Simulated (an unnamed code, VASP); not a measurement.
**BiTeBr: VASP beside the unnamed code**

Aim: how closely do two programs agree when they are given the same cell, functional and k mesh? The structure shown is the end of the VASP relaxation below. Other levels of theory on this material are compared in a session of their own.

Method: plane waves, with VASP 6.6.1 beside it; single point at PBEsol, in the unnamed code.

**1. Starting point**

It takes space group P3m1 (No. 156, trigonal). Conventional cell: a = 4.275 Å, b = 4.275 Å, c = 6.602 Å, α = 90.00°, β = 90.00°, γ = 120.00°. Nearest to Bi lie 3 Te at 3.02 Å and 3 Br at 3.08 Å. Nearest to Te lie 3 Bi at 3.02 Å. Br has 3 Bi at 3.08 Å nearest. Farther neighbours and most contacts between anions are not listed.

As a file:

```cif
data_structure
_symmetry_space_group_name_H-M 'P3m1'
_symmetry_Int_Tables_number 156
_cell_length_a 4.2749
_cell_length_b 4.2749
_cell_length_c 6.6019
_cell_angle_alpha 90.000
_cell_angle_beta 90.000
_cell_angle_gamma 120.000
_cell_volume 104.49
loop_
_atom_site_label
_atom_site_type_symbol
_atom_site_symmetry_multiplicity
_atom_site_Wyckoff_symbol
_atom_site_fract_x
_atom_site_fract_y
_atom_site_fract_z
_atom_site_occupancy
Bi1 Bi 1 a 0.00000 0.00000 0.00559 1
Te1 Te 1 b 0.33333 0.66667 0.26897 1
Br1 Br 1 c 0.66667 0.33333 0.72544 1
```

**2. VASP: relaxation, PBEsol**

This run makes the geometry at which the two programs are then compared.

Lines of VASP's logs that name or quote its potential files are left out.

The input, INCAR:

```
SYSTEM = BiTeBr
PREC = Accurate
ENCUT = 450
EDIFF = 1E-06
NELM = 100
ISMEAR = 0
SIGMA = 0.03
LREAL = .FALSE.
ALGO = Normal
GGA = PS
NBANDS = 20
LORBIT = 11
LWAVE = .FALSE.
LCHARG = .FALSE.
KPAR = 2
IBRION = 2
NSW = 30
ISIF = 4
EDIFFG = -0.01
```

The input, POSCAR:

```
BiTeBr
1.0
    4.2867998249      0.0000000000      0.0000000000
   -2.1433999126      3.7124775494      0.0000000000
    0.0000000000      0.0000000000      6.5653425520
Bi Te Br
1 1 1
Direct
    0.0000000000      0.0000000000      0.0059048713
    0.3333333333      0.6666666667      0.2722987857
    0.6666666667      0.3333333333      0.7217963430
```

The input, KPOINTS:

```
Automatic mesh
0
Gamma
6 6 4
0 0 0
```

The projector-augmented-wave data sets are Bi_d, Te and Br (PBE family, release 64).

Run with:

```bash
> mpirun -np 2 vasp_std
```

Numbers of over 12 decimals in the logs are rounded to 6 here.

The log of the run:

```text
[banner, memory and clock lines left out]
running    2 mpi-ranks, on    1 nodes
 distrk:  each k-point on    1 cores,    2 groups
 distr:  one band on    1 cores,    1 groups

 POSCAR found type information on POSCAR BiTeBr
 POSCAR found :  3 types and       3 ions
|                                                                             |
|               ----> ADVICE to this user running VASP <----                  |
|                                                                             |
|     You enforced a specific xc type in the INCAR file but a different       |
|     [... a line on the potential file left out ...]
|     I HOPE YOU KNOW WHAT YOU ARE DOING!                                     |
|                                                                             |

 LDA part: xc-table for (Slater+PW92), standard interpolation
 POSCAR, INCAR and KPOINTS ok, starting setup
 FFT: planning ... GRIDC
 FFT: planning ... GRID_SOFT
 FFT: planning ... GRID
 WAVECAR not read
 entering main loop
       N       E                     dE             d eps       ncg     rms          rms(c)
DAV:   1     0.217918867619E+03    0.21792E+03   -0.11823E+04   960   0.117E+03
DAV:   2     0.868749130525E+01   -0.20923E+03   -0.20222E+03  1096   0.306E+02
DAV:   3    -0.108015412806E+02   -0.19489E+02   -0.19270E+02  1224   0.105E+02
DAV:   4    -0.113436476455E+02   -0.54211E+00   -0.54130E+00  1136   0.199E+01
DAV:   5    -0.113635622119E+02   -0.19915E-01   -0.19914E-01  1396   0.371E+00    0.543E+00
DAV:   6    -0.110858999288E+02    0.27766E+00   -0.86817E-01  1140   0.540E+00    0.372E+00
DAV:   7    -0.110828707370E+02    0.30292E-02   -0.21092E-01  1156   0.214E+00    0.130E+00
DAV:   8    -0.110818284685E+02    0.10423E-02   -0.15385E-02  1096   0.861E-01    0.483E-01
DAV:   9    -0.110821300677E+02   -0.30160E-03   -0.27769E-03  1132   0.367E-01    0.102E-01
DAV:  10    -0.110821284007E+02    0.16670E-05   -0.20031E-04  1304   0.834E-02    0.602E-02
DAV:  11    -0.110821555004E+02   -0.27100E-04   -0.71145E-05  1108   0.433E-02    0.193E-02
DAV:  12    -0.110821549917E+02    0.50862E-06   -0.47002E-06  1116   0.144E-02
   1 F= -.11082155E+02 E0= -.11082155E+02  d E =-.110822E+02
[...]
2 F= -.11083011E+02 E0= -.11083011E+02  d E =-.855824E-03
[...]
3 F= -.11083353E+02 E0= -.11083353E+02  d E =-.119793E-02
[...]
4 F= -.11083803E+02 E0= -.11083803E+02  d E =-.450430E-03
[...]
5 F= -.11084239E+02 E0= -.11084239E+02  d E =-.886236E-03
[...]
6 F= -.11084283E+02 E0= -.11084283E+02  d E =-.930300E-03
 curvature:  -2.94 expect dE=-0.938E-04 dE for cont linesearch -0.677E-08
 trial: gam= 0.07017 g(F)=  0.580E-05 g(S)=  0.261E-04 ort = 0.116E-05 (trialstep = 0.185E+01)
 search vector abs. value=  0.349E-04
 bond charge predicted
       N       E                     dE             d eps       ncg     rms          rms(c)
DAV:   1    -0.110845556392E+02   -0.27222E-03   -0.12889E-02   996   0.741E-01    0.850E-02
DAV:   2    -0.110844037022E+02    0.15194E-03   -0.59626E-04  1144   0.233E-01    0.473E-02
DAV:   3    -0.110843367471E+02    0.66955E-04   -0.96888E-05  1212   0.101E-01    0.211E-02
DAV:   4    -0.110843281398E+02    0.86072E-05   -0.28790E-05  1280   0.550E-02    0.480E-03
DAV:   5    -0.110843282870E+02   -0.14716E-06   -0.35872E-06   856   0.142E-02
   7 F= -.11084328E+02 E0= -.11084328E+02  d E =-.450692E-04
 trial-energy change:   -0.000045  1 .order   -0.000045   -0.000059   -0.000030
 step:   3.8140(harm=  3.8140)  dis= 0.00086  next Energy=   -11.084344 (dE=-0.610E-04)
 reached required accuracy - stopping structural energy minimisation
```

Parts of OUTCAR (step 2):

```text
ion  position               nearest neighbor table
   1  0.000  0.000  0.006-   2 3.03   2 3.03   2 3.03   3 3.10   3 3.10   3 3.10
   2  0.333  0.667  0.272-   1 3.03   1 3.03   1 3.03
   3  0.667  0.333  0.722-   1 3.10   1 3.10   1 3.10

  LATTYP: Found a hexagonal cell.
 ALAT       =     4.2867998249
 C/A-ratio  =     1.5315253383

 Subroutine GETGRP returns: Found  6 space group operations
 (whereof  6 operations were pure point group operations)

The static configuration has the point symmetry C_3v.

 Found     24 irreducible k-points:

   k-points           NKPTS =     24   k-points in BZ     NKDIM =     24   number of bands    NBANDS=     20

   dimension x,y,z NGX =    30 NGY =   30 NGZ =   48
   dimension x,y,z NGXF=    60 NGYF=   60 NGZF=   96

   ENCUT  =  450.0 eV  33.07 Ry    5.75 a.u.   7.41  7.41 11.36*2*pi/ulx,y,z

   NELECT =      28.0000    total number of electrons

 k-points in reciprocal lattice and weights: Automatic mesh
   0.00000000  0.00000000  0.00000000       0.007
   0.16666667 -0.00000000  0.00000000       0.042
   0.33333333  0.00000000  0.00000000       0.042
   0.50000000 -0.00000000  0.00000000       0.021
   0.16666667  0.16666667  0.00000000       0.042
   0.33333333  0.16666667  0.00000000       0.083
   0.33333333  0.33333333  0.00000000       0.014
   0.00000000  0.00000000  0.25000000       0.014
   0.16666667 -0.00000000  0.25000000       0.042
[...]
0.33333333  0.16666667  0.50000000       0.083
   0.33333333  0.33333333  0.50000000       0.014

 average (electrostatic) potential at core
       1-106.9776       2 -89.9527       3 -61.5664

 E-fermi :   3.6925

 k-point     1 :       0.0000    0.0000    0.0000
  band No.  band energies     occupation
    ...
     10       1.5637      2.00000
     11       1.5637      2.00000
     12       2.6571      2.00000
     13       2.8562      2.00000
     14       2.8562      2.00000
     15       5.0681      0.00000
     16       5.8837      0.00000
     17       5.8837      0.00000
     18       9.7941      0.00000
     19      10.5712      0.00000
    ...

 k-point     2 :       0.1667   -0.0000    0.0000
  band No.  band energies     occupation
    ...
     10       1.1289      2.00000
     11       1.2685      2.00000
     12       2.6171      2.00000
     13       2.7670      2.00000
     14       3.1502      2.00000
     15       5.2613      0.00000
     16       6.0876      0.00000
     17       6.1429      0.00000
     18       9.4069      0.00000
     19      10.3965      0.00000
    ...

 k-point     3 :       0.3333    0.0000    0.0000
  band No.  band energies     occupation
    ...
     10       0.3518      2.00000
     11       0.7940      2.00000
     12       1.9085      2.00000
     13       2.5935      2.00000
     14       2.9865      2.00000
     15       5.3251      0.00000
     16       6.3888      0.00000
     17       7.0551      0.00000
     18       8.4442      0.00000
     19      10.9394      0.00000
    ...

  Total       -0.1424740     -0.1424740     -0.1174151      0.0000000      0.0000000      0.0000000
  in kB       -2.1846996     -2.1846996     -1.8004457      0.0000000      0.0000000      0.0000000
  external PRESSURE =      -2.0566149 kB  Pullay stress =       0.0000000 kB

  energy-cutoff  :      450.00
  volume of cell :      104.49
      direct lattice vectors                 reciprocal lattice vectors
     4.274911974  0.000000000  0.000000000     0.233922945  0.135055475 -0.000000000
    -2.137455987  3.702182368 -0.000000000    -0.000000000  0.270110951  0.000000000
     0.000000000 -0.000000000  6.601907672    -0.000000000  0.000000000  0.151471370

 POSITION                                       TOTAL-FORCE (eV/Angst)
 -----------------------------------------------------------------------------------
     -2.13746      3.70218      0.03688         0.000000     -0.000000      0.004566
     -0.00000      2.46812      1.77574        -0.000000      0.000000     -0.000447
      2.13746      1.23406      4.78929        -0.000000      0.000000     -0.004119
 -----------------------------------------------------------------------------------
    total drift:                                0.000000     -0.000000      0.000199

  FREE ENERGIE OF THE ION-ELECTRON SYSTEM (eV)
  ---------------------------------------------------
  free  energy   TOTEN  =       -11.0843282870 eV

  energy  without entropy=      -11.0843282870  energy(sigma->0) =      -11.08432829

 reached required accuracy - stopping structural energy minimisation

 total charge
# of ion       s       p       d       tot
------------------------------------------
    1        1.612   1.078   9.954  12.644
    2        1.402   1.923   0.022   3.347
    3        1.614   3.184   0.013   4.810
--------------------------------------------------
tot          4.628   6.184   9.989  20.801

[... 3 further parts left out ...]
```

**3. The unnamed code: single point, PBEsol, volume scaled by 1.015**

The unnamed code runs on its default PAW (the set named soft_2) files.

The same cell, functional, mesh and smearing now go to the unnamed code, which takes its cutoff from its data sets.

The input, input.yaml:

```yaml
crystal:
  lattice:
    - [4.27491197, 0.0, 0.0]
    - [-2.13745599, 3.70218237, 0.0]
    - [0.0, 0.0, 6.60190767]
  atoms:
    - { symbol: Bi, position: [0.0, 0.0, 0.00558628] }
    - { symbol: Te, position: [0.33333333, 0.66666667, 0.26897351] }
    - { symbol: Br, position: [0.66666667, 0.33333333, 0.72544021] }
hamiltonian:
  xc: pbesol
  pseudopotentials: { kind: paw }
kpoints:
  mp_grid: { grid: [6, 6, 4] }
scf:
  occupations: { method: gaussian, width: 0.03 }
  n_extra_bands: 4
output:
  forces: true
  stress: true
  eigenvalues: true
  write_density: true
  write_potential: true
  elf: true
  volumetric_format: npy
```

Run with:

```bash
> dft run input.yaml --threads 2 --pin off --max-ram 4608MiB --backend cpu --events-out ev --progress --plain --runs-dir out
```

The log of the run:

```text
scf.n_extra_bands = 4 over 19 filled bands (N_el = 38.0): the run solves 23 bands
Engine: dft, aarch64-unknown-linux-gnu
Pseudopotentials: kind: paw
Pseudopotential: Bi, paw, valence charge 15, recommended cutoff 420 eV (normal), Bi.paw
Pseudopotential: Te, paw, valence charge 16, recommended cutoff 420 eV (normal), Te.paw
Pseudopotential: Br, paw, valence charge 7, recommended cutoff 420 eV (normal), Br.paw
Functional definition: PBEsol
  exchange = pbesol_x
  correlation = pbesol_c
Crystal: 3 atoms, lattice volume = 104.485 Å³
Basis set: ecut = 420 eV, 1997 PW (Γ), exchange–correlation on 60×60×90 points (8 copies of the dense FFT grid, shifted against one another)
Bands: 23, of which v1, the nominal top of the filled ones, is band 19 counted from 1 (18 counted from 0)
Symmetry: 6 space group operations
Space group: P3m1 (ITA 156), of the structure as read, at distance tolerance 4.7e-5 Å
k-points: 24 of 144 (time reversal used)
Non-local potential: Bi, projectors of the file, l = 0: 2, l = 1: 2, l = 2: 2, l = 3: 2
Non-local potential: Te, projectors of the file, l = 0: 2, l = 1: 2, l = 2: 2, l = 3: 2
Non-local potential: Br, projectors of the file, l = 0: 2, l = 1: 2, l = 2: 2
PAW form: soft (Blöchl's): semilocal exchange-correlation on the pseudo side does not see the compensation charge
PAW frozen core: Bi, regenerated for the run's functional, and the local potential with it (the file was generated under x = pbe(κ = 0.804, μ = 0.219515), c = pbe(β = 0.066725))
PAW frozen core: Te, regenerated for the run's functional, and the local potential with it (the file was generated under x = pbe(κ = 0.804, μ = 0.219515), c = pbe(β = 0.066725))
PAW frozen core: Br, regenerated for the run's functional, and the local potential with it (the file was generated under x = pbe(κ = 0.804, μ = 0.219515), c = pbe(β = 0.066725))
PAW one-centre angular grid: Bi, 590 points (default); XC on 64 Gauss nodes
PAW one-centre angular grid: Te, 590 points (default); XC on 64 Gauss nodes
PAW one-centre angular grid: Br, 110 points (default); XC on 64 Gauss nodes
Initial density: superposition of atomic densities (neutral atoms: chi_scale 0, normalization atom), corrected by the library's trained network
Initial wavefunctions: pseudopotential atomic-orbital guess
Functional: x = pbesol(κ = 0.804, μ = 0.123457), c = pbesol(β = 0.046)
SCF iter   1: F=—  HF=-21881.401147 eV  |F-HF|=—  |Δ(HF+E_count)|=         —  Δρ=1.88e-3  dr2=6.37e-3  ethr=1.77e-3  ⟨swp⟩=7.4  Hψ=2864  notcnv=0
preconditioner: auto → Resta (q_TF=auto, 2.305 Å⁻¹)  ε∞=4.0  [insulator: Δε(μ)=1.110 eV  Ē_g=8.834 eV  σ=0.030 eV  W_gap=1.00  n_scr=22 (ndim 8)  ℏωp=15.4 eV  f_vac=0.051  D(μ)=0.00/eV (n_scr^D=0)  ε∞_Penn≈4.0]
SCF iter   2: F=—  HF=-21881.398049 eV  |F-HF|=—  |Δ(HF+E_count)|=   3.10e-3  Δρ=9.93e-4  dr2=9.98e-4  ethr=1.68e-5  ⟨swp⟩=2.1  Hψ=1140  notcnv=0
SCF iter   3: F=—  HF=-21881.398148 eV  |F-HF|=—  |Δ(HF+E_count)|=   9.95e-5  Δρ=3.38e-4  dr2=1.37e-4  ethr=2.63e-6  ⟨swp⟩=2.7  Hψ=996  notcnv=0
SCF iter   4: F=—  HF=-21881.398204 eV  |F-HF|=—  |Δ(HF+E_count)|=   5.61e-5  Δρ=1.14e-4  dr2=2.03e-5  ethr=3.61e-7  ⟨swp⟩=2.4  Hψ=714  notcnv=0
SCF iter   5: F=—  HF=-21881.398218 eV  |F-HF|=—  |Δ(HF+E_count)|=   1.31e-5  Δρ=2.25e-5  dr2=7.57e-7  ethr=5.33e-8  ⟨swp⟩=2.0  Hψ=720  notcnv=0
SCF iter   6: F=—  HF=-21881.398219 eV  |F-HF|=—  |Δ(HF+E_count)|=   1.16e-6  Δρ=9.61e-6  dr2=1.72e-7  ethr=2.63e-10  ⟨swp⟩=12.8  Hψ=5217  notcnv=0
SCF iter   7: F=-21881.398219 eV  HF=-21881.398219 eV  |F-HF|=2.13e-8  |Δ(HF+E_count)|=   1.58e-7  Δρ=2.52e-6  dr2=1.37e-8  ethr=2.63e-10  ⟨swp⟩=11.0  Hψ=4277  notcnv=0
SCF 1 converged in 7 iterations: F = -21881.398219 eV  dr2 = 1.37e-8
  greatest PAW one-centre occupation: 0.998 electrons in one spin orbital (limit 2), on the Te atom at site 1 (counted from 0), in its partial waves of l = 2
SCF converged after 7 iterations
Free energy (F): -21881.398219 eV
Harris-Foulkes:  -21881.398219 eV  (|F-HF|=2.13e-8)
Internal energy: -21881.398219 eV  (E = F + TS)
E sigma→0 (E₀):  -21881.398219 eV
Fermi energy:    6.718082 eV
--- Per-component energies (eV) ---
  E_band       = -445.872941
  E_kinetic    = 614.817040
  E_local      = -3645.895978  (includes V_loc(G=0)·N_el)
  E_nonlocal   = 326.255084
  E_hartree    = 1644.783008
  E_xc         = -535.071369
  E_vxc        = -351.823995  (∫ρ·V_xc dr)
  E_paw        = -17296.589498  (= ΣΔE_a)
  E_vpaw       = -678.793428  (= ΣTr[D̂ρ^β])
  E_aug_tail   = -0.000641  (compensation charges beyond the density's cutoff)
  E_ewald      = -2990.252703
  E_core_change = 0.556838  (= ΣΔE_core)
  E_smearing   = -0.000000  (= −TS)
  E_closure    = 0.000000  (closes the sum)
  Σ components = -21881.398219   (vs F -21881.398219, Δ=0.00e0)
--- Forces (eV/Å), atoms counted from 1 ---
  atom   1  Bi     0.00000000     0.00000000     0.02493369
  atom   2  Te     0.00000000     0.00000000    -0.02384941
  atom   3  Br     0.00000000     0.00000000    -0.00107396
  max |Σ_I F_I| component: 1.03e-5 eV/Å
--- Stress (GPa, compression-positive) ---
       -0.251588       0.000000       0.000000
        0.000000      -0.251588       0.000000
        0.000000       0.000000      -0.232301
  P = ⅓ Tr σ = -0.2452 GPa (-2.452 kbar)
--- Band table (eV; the first three rows and the last of 24) ---
  k-point 0: bands = [... 15 lower, 4.2291, 5.3140, 5.5261, 5.5261, 7.7507, 8.5535, 8.5535, 12.4618]
  k-point 1: bands = [... 15 lower, 4.2161, 5.5853, 5.5853, 5.7514, 7.5479, 8.4286, 8.4286, 12.4349]
  k-point 2: bands = [... 15 lower, 4.2037, 5.6468, 5.6468, 6.1551, 7.2811, 8.3052, 8.3052, 12.1768]
  k-point 23: bands = [... 15 lower, 2.4918, 4.9029, 5.3292, 5.6649, 8.2496, 9.1561, 9.5732, 13.2191]
```

It took 4.8 s on 2 threads of Arm Neoverse V1, shared host; peak memory 0.37 GiB; 9.4 s of CPU time.

The column dr2 measures how far the density is from self-consistency, as an energy; F and HF (Harris–Foulkes) agree once it is small.

The run ends at a pressure of -0.25 GPa, with forces up to 0.025 eV/Å.

**4. Side by side**

Known differences besides the potentials themselves: the data sets hold 38 valence electrons in the unnamed code (default PAW (the set named soft_2) files) and 28 in VASP; the cutoff is 420 eV in the unnamed code and 450 eV in VASP; the unnamed code makes its cores anew for this functional, VASP keeps those of its PBE data sets; VASP leaves aspherical gradient terms in its spheres out (LASPH is not set), the unnamed code keeps them. Total energies have different zeros and are not compared.

Both answers:

```tsv
quantity	unnamed code	VASP	difference
pressure (GPa)	-0.25	-0.21	-0.04
gap on the k mesh (eV)	1.126	1.120	+0.006
```

At this near-relaxed geometry the largest component of a force difference is 23 meV/Å. A gap on the mesh is an upper bound, since the band edges may lie between its points; neither run holds spin-orbit coupling, which can move the band edges of a compound of Bi. The unnamed code's pressure holds a Pulay correction of 0.02 GPa; VASP's holds none.

**5. Summary of results**

```json
{
 "difference in gap on the k mesh (single point, PBEsol, volume scaled by 1.015)": "0.0062 eV",
 "r.m.s. force difference (single point, PBEsol, volume scaled by 1.015)": "10 meV/Å"
}
```

In words: The r.m.s. force difference is 10 meV/Å (single point, PBEsol, volume scaled by 1.015), within the 12 meV/Å picked in this series as the mark of a large difference. 13 further runs of this series are not shown here. Such differences can come from data sets, numerical settings and the points named under the comparisons, not from the functional's error against experiment.

[Lines on the potential files, build, host, timing and source positions are cut from VASP's logs without a mark.]

[Logs are printed without paths, hosts, clocks, repeated set-up lines and the standing remarks that a program may print on its own settings, such as how far it seeks lower states.]

[Hosts, paths, dates, database ids (printed as entryN), source tags and the programs' standing remarks are cut or masked in the printed files.]
